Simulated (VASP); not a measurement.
# HfRh3 (Pm-3m) in VASP: notebook

Runs on HfRh3. Level: r2SCAN. Tasks: single point.

Program: VASP 6.6.1. These are calculated values, not measurements. Logs are shortened: lines on timing, memory, paths and dates and some standing lists are left out, and cuts for length are marked.

## Step 1: The cell of the first run

It takes space group Pm-3m (No. 221, cubic). Conventional cell: a = 3.858 Å, b = 3.858 Å, c = 3.858 Å, α = 90.00°, β = 90.00°, γ = 90.00°. Within 3.6 Å of Hf (site symmetry m-3m) lie 12 Rh at 2.73 Å. Rh (site symmetry 4/mmm) has 4 Hf at 2.73 Å and 8 Rh at 2.73 Å within 3.6 Å.

## Step 2: Single point, r2SCAN

Contents of POSCAR:

```
HfRh3
1.0
    3.8581421691      0.0000000000      0.0000000000
    0.0000000000      3.8581421691      0.0000000000
    0.0000000000      0.0000000000      3.8581421691
Hf Rh
1 3
Direct
    0.0000000000      0.0000000000      0.0000000000
    0.0000000000      0.5000000000      0.5000000000
    0.5000000000      0.0000000000      0.5000000000
    0.5000000000      0.5000000000      0.0000000000
```

Contents of INCAR.step1:

```
SYSTEM = HfRh3
PREC = Accurate
ENCUT = 520
ISMEAR = 1
SIGMA = 0.15
LREAL = .FALSE.
LASPH = .TRUE.
NELM = 100
NBANDS = 36
GGA = PE
ALGO = Normal
EDIFF = 1E-4
LWAVE = .TRUE.
LCHARG = .FALSE.
```

Contents of INCAR.step2:

```
SYSTEM = HfRh3
PREC = Accurate
ENCUT = 520
EDIFF = 1E-6
ISMEAR = 1
SIGMA = 0.15
LREAL = .FALSE.
LASPH = .TRUE.
NELM = 100
ALGO = Normal
ISIF = 2
LWAVE = .FALSE.
LCHARG = .FALSE.
METAGGA = R2SCAN
LMIXTAU = .TRUE.
NBANDS = 36
ISTART = 1
```

Contents of KPOINTS:

```
Automatic mesh
0
G
  6 6 6
  0 0 0
```

Potentials or basis: VASP PAW PBE potentials, release 64 (Hf_pv, Rh_pv).

Command:

```console
> cat potpaw_PBE.64/Hf_pv/POTCAR potpaw_PBE.64/Rh_pv/POTCAR > POTCAR
> cp INCAR.step1 INCAR
> mpirun -np 1 vasp_std > vasp.out
> cp INCAR.step2 INCAR
> mpirun -np 1 vasp_std > vasp.out
```

OUTCAR:

```text
SYSTEM = HfRh3
   PREC = Accurate
   ENCUT = 520
   EDIFF = 1E-6
   ISMEAR = 1
   LREAL = .FALSE.
   LASPH = .TRUE.
   NELM = 100
   ISIF = 2
   METAGGA = R2SCAN
   ISTART = 1

 ion  position               nearest neighbor table
   1  0.000  0.000  0.000-   2 2.73   3 2.73   4 2.73   2 2.73   3 2.73   2 2.73   4 2.73   2 2.73
                             3 2.73   4 2.73   3 2.73   4 2.73
   2  0.000  0.500  0.500-   1 2.73   3 2.73   4 2.73   1 2.73   4 2.73   1 2.73   3 2.73   1 2.73
                             3 2.73   4 2.73   4 2.73   3 2.73
   3  0.500  0.000  0.500-   1 2.73   2 2.73   4 2.73   1 2.73   4 2.73   2 2.73   4 2.73   4 2.73
                             1 2.73   2 2.73   1 2.73   2 2.73
   4  0.500  0.500  0.000-   1 2.73   2 2.73   3 2.73   2 2.73   3 2.73   1 2.73   3 2.73   3 2.73
                             1 2.73   2 2.73   2 2.73   1 2.73

  LATTYP: Found a simple cubic cell.
 ALAT       =     3.8581421691

  Lattice vectors:

 A1 = (   3.8581421691,   0.0000000000,   0.0000000000)
 A2 = (   0.0000000000,   3.8581421691,   0.0000000000)
 A3 = (   0.0000000000,   0.0000000000,   3.8581421691)

Analysis of symmetry for initial positions (statically):
=====================================================================
 Subroutine PRICEL returns:
 Original cell was already a primitive cell.

 Routine SETGRP: Setting up the symmetry group for a
 simple cubic supercell.

 Subroutine GETGRP returns: Found 48 space group operations
 (whereof 48 operations were pure point group operations)
 out of a pool of 48 trial point group operations.

The static configuration has the point symmetry O_h .

Analysis of symmetry for dynamics (positions and initial velocities):
=====================================================================
 Subroutine PRICEL returns:
 Original cell was already a primitive cell.

 Routine SETGRP: Setting up the symmetry group for a
 simple cubic supercell.

 Subroutine GETGRP returns: Found 48 space group operations
 (whereof 48 operations were pure point group operations)
 out of a pool of 48 trial point group operations.

The dynamic configuration has the point symmetry O_h .

 Subroutine INISYM returns: Found 48 space group operations
 (whereof 48 operations are pure point group operations),
 and found     1 'primitive' translations

----------------------------------------------------------------------------------------

                                     Primitive cell

  volume of cell :      57.4295

  direct lattice vectors                    reciprocal lattice vectors
     3.858142169  0.000000000  0.000000000     0.259192108  0.000000000  0.000000000
     0.000000000  3.858142169  0.000000000     0.000000000  0.259192108  0.000000000
     0.000000000  0.000000000  3.858142169     0.000000000  0.000000000  0.259192108

  length of vectors
     3.858142169  3.858142169  3.858142169     0.259192108  0.259192108  0.259192108

  position of ions in fractional coordinates (direct lattice)
     0.000000000  0.000000000  0.000000000
     0.000000000  0.500000000  0.500000000
     0.500000000  0.000000000  0.500000000
     0.500000000  0.500000000  0.000000000

  ion indices of the primitive-cell ions
   primitive index   ion index
                 1           1
                 2           2
                 3           3
                 4           4

----------------------------------------------------------------------------------------

 KPOINTS: Automatic mesh

Automatic generation of k-mesh.
 Grid dimensions read from file:
 generate k-points for:    6    6    6

 Generating k-lattice:

  Cartesian coordinates                     Fractional coordinates (reciprocal lattice)
     0.043198685  0.000000000  0.000000000     0.166666667  0.000000000  0.000000000
     0.000000000  0.043198685  0.000000000     0.000000000  0.166666667  0.000000000
     0.000000000  0.000000000  0.043198685     0.000000000  0.000000000  0.166666667

  Length of vectors
     0.043198685  0.043198685  0.043198685

  Shift w.r.t. Gamma in fractional coordinates (k-lattice)
     0.000000000  0.000000000  0.000000000

 Subroutine IBZKPT returns following result:
 ===========================================

 Found     20 irreducible k-points:

 Following reciprocal coordinates:
            Coordinates               Weight
  0.000000  0.000000  0.000000      1.000000
  0.166667  0.000000  0.000000      6.000000
  0.333333  0.000000  0.000000      6.000000
  0.500000  0.000000  0.000000      3.000000
  0.166667  0.166667  0.000000     12.000000
  0.333333  0.166667  0.000000     24.000000
[... 12 lines left out ...]
  0.500000  0.500000  0.333333      6.000000
  0.500000  0.500000  0.500000      1.000000
   k-points           NKPTS =     20   k-points in BZ     NKDIM =     20   number of bands    NBANDS=     36
   number of dos      NEDOS =    301   number of ions     NIONS =      4
   total plane-waves  NPLWV =  27000
   dimension x,y,z NGX =    30 NGY =   30 NGZ =   30
   dimension x,y,z NGXF=    60 NGYF=   60 NGZF=   60
   ions per type =               1   3
   NGX,Y,Z   is equivalent  to a cutoff of  12.93, 12.93, 12.93 a.u.
   NGXF,Y,Z  is equivalent  to a cutoff of  25.85, 25.85, 25.85 a.u.
 SYSTEM =  HfRh3
   PREC   = accura    normal or accurate (medium, high low for compatibility)
   ISTART =      1    job   : 0-new  1-cont  2-samecut
   ICHARG =      0    charge: 1-file 2-atom 10-const
   ISPIN  =      1    spin polarized calculation?
   LNONCOLLINEAR =      F non collinear calculations
   LSORBIT =      F    spin-orbit coupling
   LASPH  =      T    aspherical Exc in radial PAW
   ENCUT  =  520.0 eV  38.22 Ry    6.18 a.u.   7.17  7.17  7.17*2*pi/ulx,y,z
   NELM   =    100;   NELMIN=  2; NELMDL=  0     # of ELM steps
   EDIFF  = 0.1E-05   stopping-criterion for ELM
   LREAL  =      F    real-space projection
   EDIFFG = 0.1E-04   stopping-criterion for IOM
   NSW    =      0    number of steps for IOM
   IBRION =     -1    ionic relax: 0-MD 1-quasi-New 2-CG
   NFREE  =      0    steps in history (QN), initial steepest desc. (CG)
   ISIF   =      2    stress and relaxation
   ISYM   =      2    0-nonsym 1-usesym 2-fastsym
   POTIM  = 0.5000    time-step for ionic-motion
   TEBEG  =    0.0;   TEEND  =   0.0 temperature during run
   PSTRESS=    0.0 pullay stress
   NELECT =      55.0000    total number of electrons
   NUPDOWN=      -1.0000    fix difference up-down
   EMIN   =  10.00;   EMAX   =-10.00  energy-range for DOS
   EFERMI =   0.00;   METHOD = LEGACY
   ISMEAR =     1;   SIGMA  =   0.15  broadening in eV -4-tet -1-fermi 0-gaus
   EFERMI_NEDOS =   21; number of points for ismear=-14 and -15
   IALGO  =     38    algorithm
   IMIX   =      4    mixing-type and parameters
     AMIX     =   0.40;   BMIX     =  1.00
     AMIX_MAG =   1.60;   BMIX_MAG =  1.00
  volume/ion in A,a.u.               =      14.36        96.89
  Fermi-wavevector in a.u.,A,eV,Ry     =   1.613680  3.049414 35.429083  2.603964
  Thomas-Fermi vector in A             =   2.708711
   LORBIT       =      0    0 simple, 1 ext, 2 COOP (PROOUT), +10 PAW based schemes
   METAGGA = R2SCAN    functional components
   LHFCALC =     F    Hartree Fock is set to
   AEXX    =    0.0000 exact exchange contribution
   IVDW    =     0    specifies the selected vdW correction
   LEPSILON=     F    determine dielectric tensor
   LRPA    =     F    only Hartree local field effects (RPA)
 non-spin polarized calculation
 Methfessel and Paxton  Order N= 1 SIGMA  =   0.15
  energy-cutoff  :      520.00
  volume of cell :       57.43
 maximum number of plane-waves:      1568
 NGX is ok and might be reduce to    30
   NGX = 15   NGY = 15   NGZ = 15

 number of electron      55.0000041 magnetization

 Free energy of the ion-electron system (eV)
  ---------------------------------------------------
  ext. energy  EPLUGINS =         0.00000000
  ---------------------------------------------------
  free energy    TOTEN  =      -120.67215021 eV

  energy without entropy =     -120.66955138  energy(sigma->0) =     -120.67128393

 E-fermi :  10.2168     XC(G=0): -14.8456

 val. band max:       10.1985688225   @ k =   0.3333   0.3333   0.0000
 cond. band min:      10.2476938312   @ k =   0.3333   0.1667   0.1667
 fundamental gap:      0.0491250087
 Fermi energy:        10.2168355432

 k-point     1 :       0.0000    0.0000    0.0000
  band No.  band energies     occupation
      1     -37.6878      2.00000
      2     -37.6878      2.00000
      3     -37.6878      2.00000
      4     -37.4216      2.00000
      5     -37.4216      2.00000
      6     -37.4216      2.00000
[... 28 lines left out ...]
     35      16.7297      0.00000
     36      16.7297      0.00000

 k-point     2 :       0.1667    0.0000    0.0000
  band No.  band energies     occupation
      1     -37.6695      2.00000
      2     -37.6695      2.00000
      3     -37.6585      2.00000
      4     -37.4275      2.00000
      5     -37.4275      2.00000
      6     -37.4237      2.00000
[... 28 lines left out ...]
     35      17.4746      0.00000
     36      17.4746      0.00000

 k-point     3 :       0.3333    0.0000    0.0000
  band No.  band energies     occupation
      1     -37.6248      2.00000
      2     -37.6248      2.00000
      3     -37.5798      2.00000
      4     -37.4470      2.00000
      5     -37.4470      2.00000
      6     -37.4277      2.00000
[... 28 lines left out ...]
     35      19.4265      0.00000
     36      19.4265      0.00000

 k-point     4 :       0.5000    0.0000    0.0000
  band No.  band energies     occupation
      1     -37.5942      2.00000
      2     -37.5942      2.00000
      3     -37.5063      2.00000
      4     -37.4650      2.00000
      5     -37.4650      2.00000
      6     -37.4297      2.00000
[... 28 lines left out ...]
     35      21.0868      0.00000
     36      21.0872      0.00000

 k-point     5 :       0.1667    0.1667    0.0000
  band No.  band energies     occupation
      1     -37.6754      2.00000
      2     -37.6509      2.00000
      3     -37.6139      2.00000
      4     -37.4590      2.00000
      5     -37.4318      2.00000
      6     -37.3990      2.00000
[... 499 lines left out ...]
 k-point    18 :       0.5000    0.3333    0.3333
  band No.  band energies     occupation
      1     -37.7303      2.00000
      2     -37.6538      2.00000
      3     -37.6480      2.00000
      4     -37.6189      2.00000
      5     -37.3307      2.00000
      6     -37.2925      2.00000
[... 28 lines left out ...]
     35      16.1770      0.00000
     36      17.3014      0.00000

 k-point    19 :       0.5000    0.5000    0.3333
  band No.  band energies     occupation
      1     -37.7527      2.00000
      2     -37.6794      2.00000
      3     -37.6531      2.00000
      4     -37.6531      2.00000
      5     -37.2871      2.00000
      6     -37.2871      2.00000
[... 28 lines left out ...]
     35      15.4793      0.00000
     36      16.6654      0.00000

 k-point    20 :       0.5000    0.5000    0.5000
  band No.  band energies     occupation
      1     -37.7872      2.00000
      2     -37.6821      2.00000
      3     -37.6821      2.00000
      4     -37.6821      2.00000
      5     -37.2595      2.00000
      6     -37.2595      2.00000
[... 28 lines left out ...]
     35      15.9390      0.00000
     36      15.9390      0.00000

------------------------ aborting loop because EDIFF is reached ----------------------------------------

  FORCE on cell =-STRESS in cart. coord.  units (eV):
  Direction    XX          YY          ZZ          XY          YZ          ZX
  --------------------------------------------------------------------------------------
  -------------------------------------------------------------------------------------
  Total        4.0640195      4.0640195      4.0640195     -0.0000000     -0.0000000     -0.0000000
  in kB      113.3787553    113.3787553    113.3787553     -0.0000000     -0.0000000     -0.0000000
  external PRESSURE =     113.3787553 kB  Pullay stress =       0.0000000 kB

 VOLUME and BASIS-vectors are now :
 -----------------------------------------------------------------------------
  energy-cutoff  :      520.00
  volume of cell :       57.43
      direct lattice vectors                 reciprocal lattice vectors
     3.858142169  0.000000000  0.000000000     0.259192108  0.000000000  0.000000000
     0.000000000  3.858142169  0.000000000     0.000000000  0.259192108  0.000000000
     0.000000000  0.000000000  3.858142169     0.000000000  0.000000000  0.259192108

 POSITION                                       TOTAL-FORCE (eV/Angst)
 -----------------------------------------------------------------------------------
      0.00000      0.00000      0.00000         0.000000      0.000000      0.000000
      0.00000      1.92907      1.92907         0.000000      0.000000      0.000000
      1.92907      0.00000      1.92907         0.000000      0.000000      0.000000
      1.92907      1.92907      0.00000         0.000000      0.000000      0.000000
 -----------------------------------------------------------------------------------
    total drift:                                0.000000      0.000000     -0.000000

  FREE ENERGIE OF THE ION-ELECTRON SYSTEM (eV)
  ---------------------------------------------------
  free  energy   TOTEN  =      -120.6721502066 eV

  energy  without entropy=     -120.6695513786  energy(sigma->0) =     -120.67128393
```

Run time: 90 s. Hardware: 1 thread of Intel Xeon Platinum 8488C (Sapphire Rapids), shared host; peak memory 0.19 GiB.

Results:

```yaml
Free_energy: -120.6722 eV
Pressure: 11.3 GPa
```

Levels at points of the mesh, in eV from the Fermi level:
```tsv
k point	band 23	band 24	band 25	band 26	band 27	band 28	band 29	band 30	band 31	band 32
(0.00, 0.00, 0.00)	-0.35	-0.35	0.71	1.29	1.29	1.29	3.99	3.99	3.99	4.62
(0.50, 0.00, 0.00)	-1.73	-1.33	-1.25	-1.25	-1.16	-0.07	1.29	2.15	2.15	3.45
(0.50, 0.50, 0.00)	-2.88	-1.79	-1.67	-1.67	-1.54	-1.10	-0.78	2.97	2.97	3.51
(0.50, 0.50, 0.50)	-1.88	-1.88	0.82	0.82	0.82	1.00	1.50	1.50	1.50	3.94
```

Caveat: the PAW data sets were made with another functional, which shifts forces and pressure a little; spin-orbit coupling is left out, which moves the levels of the heavy elements.

[end of part 1 of 2]
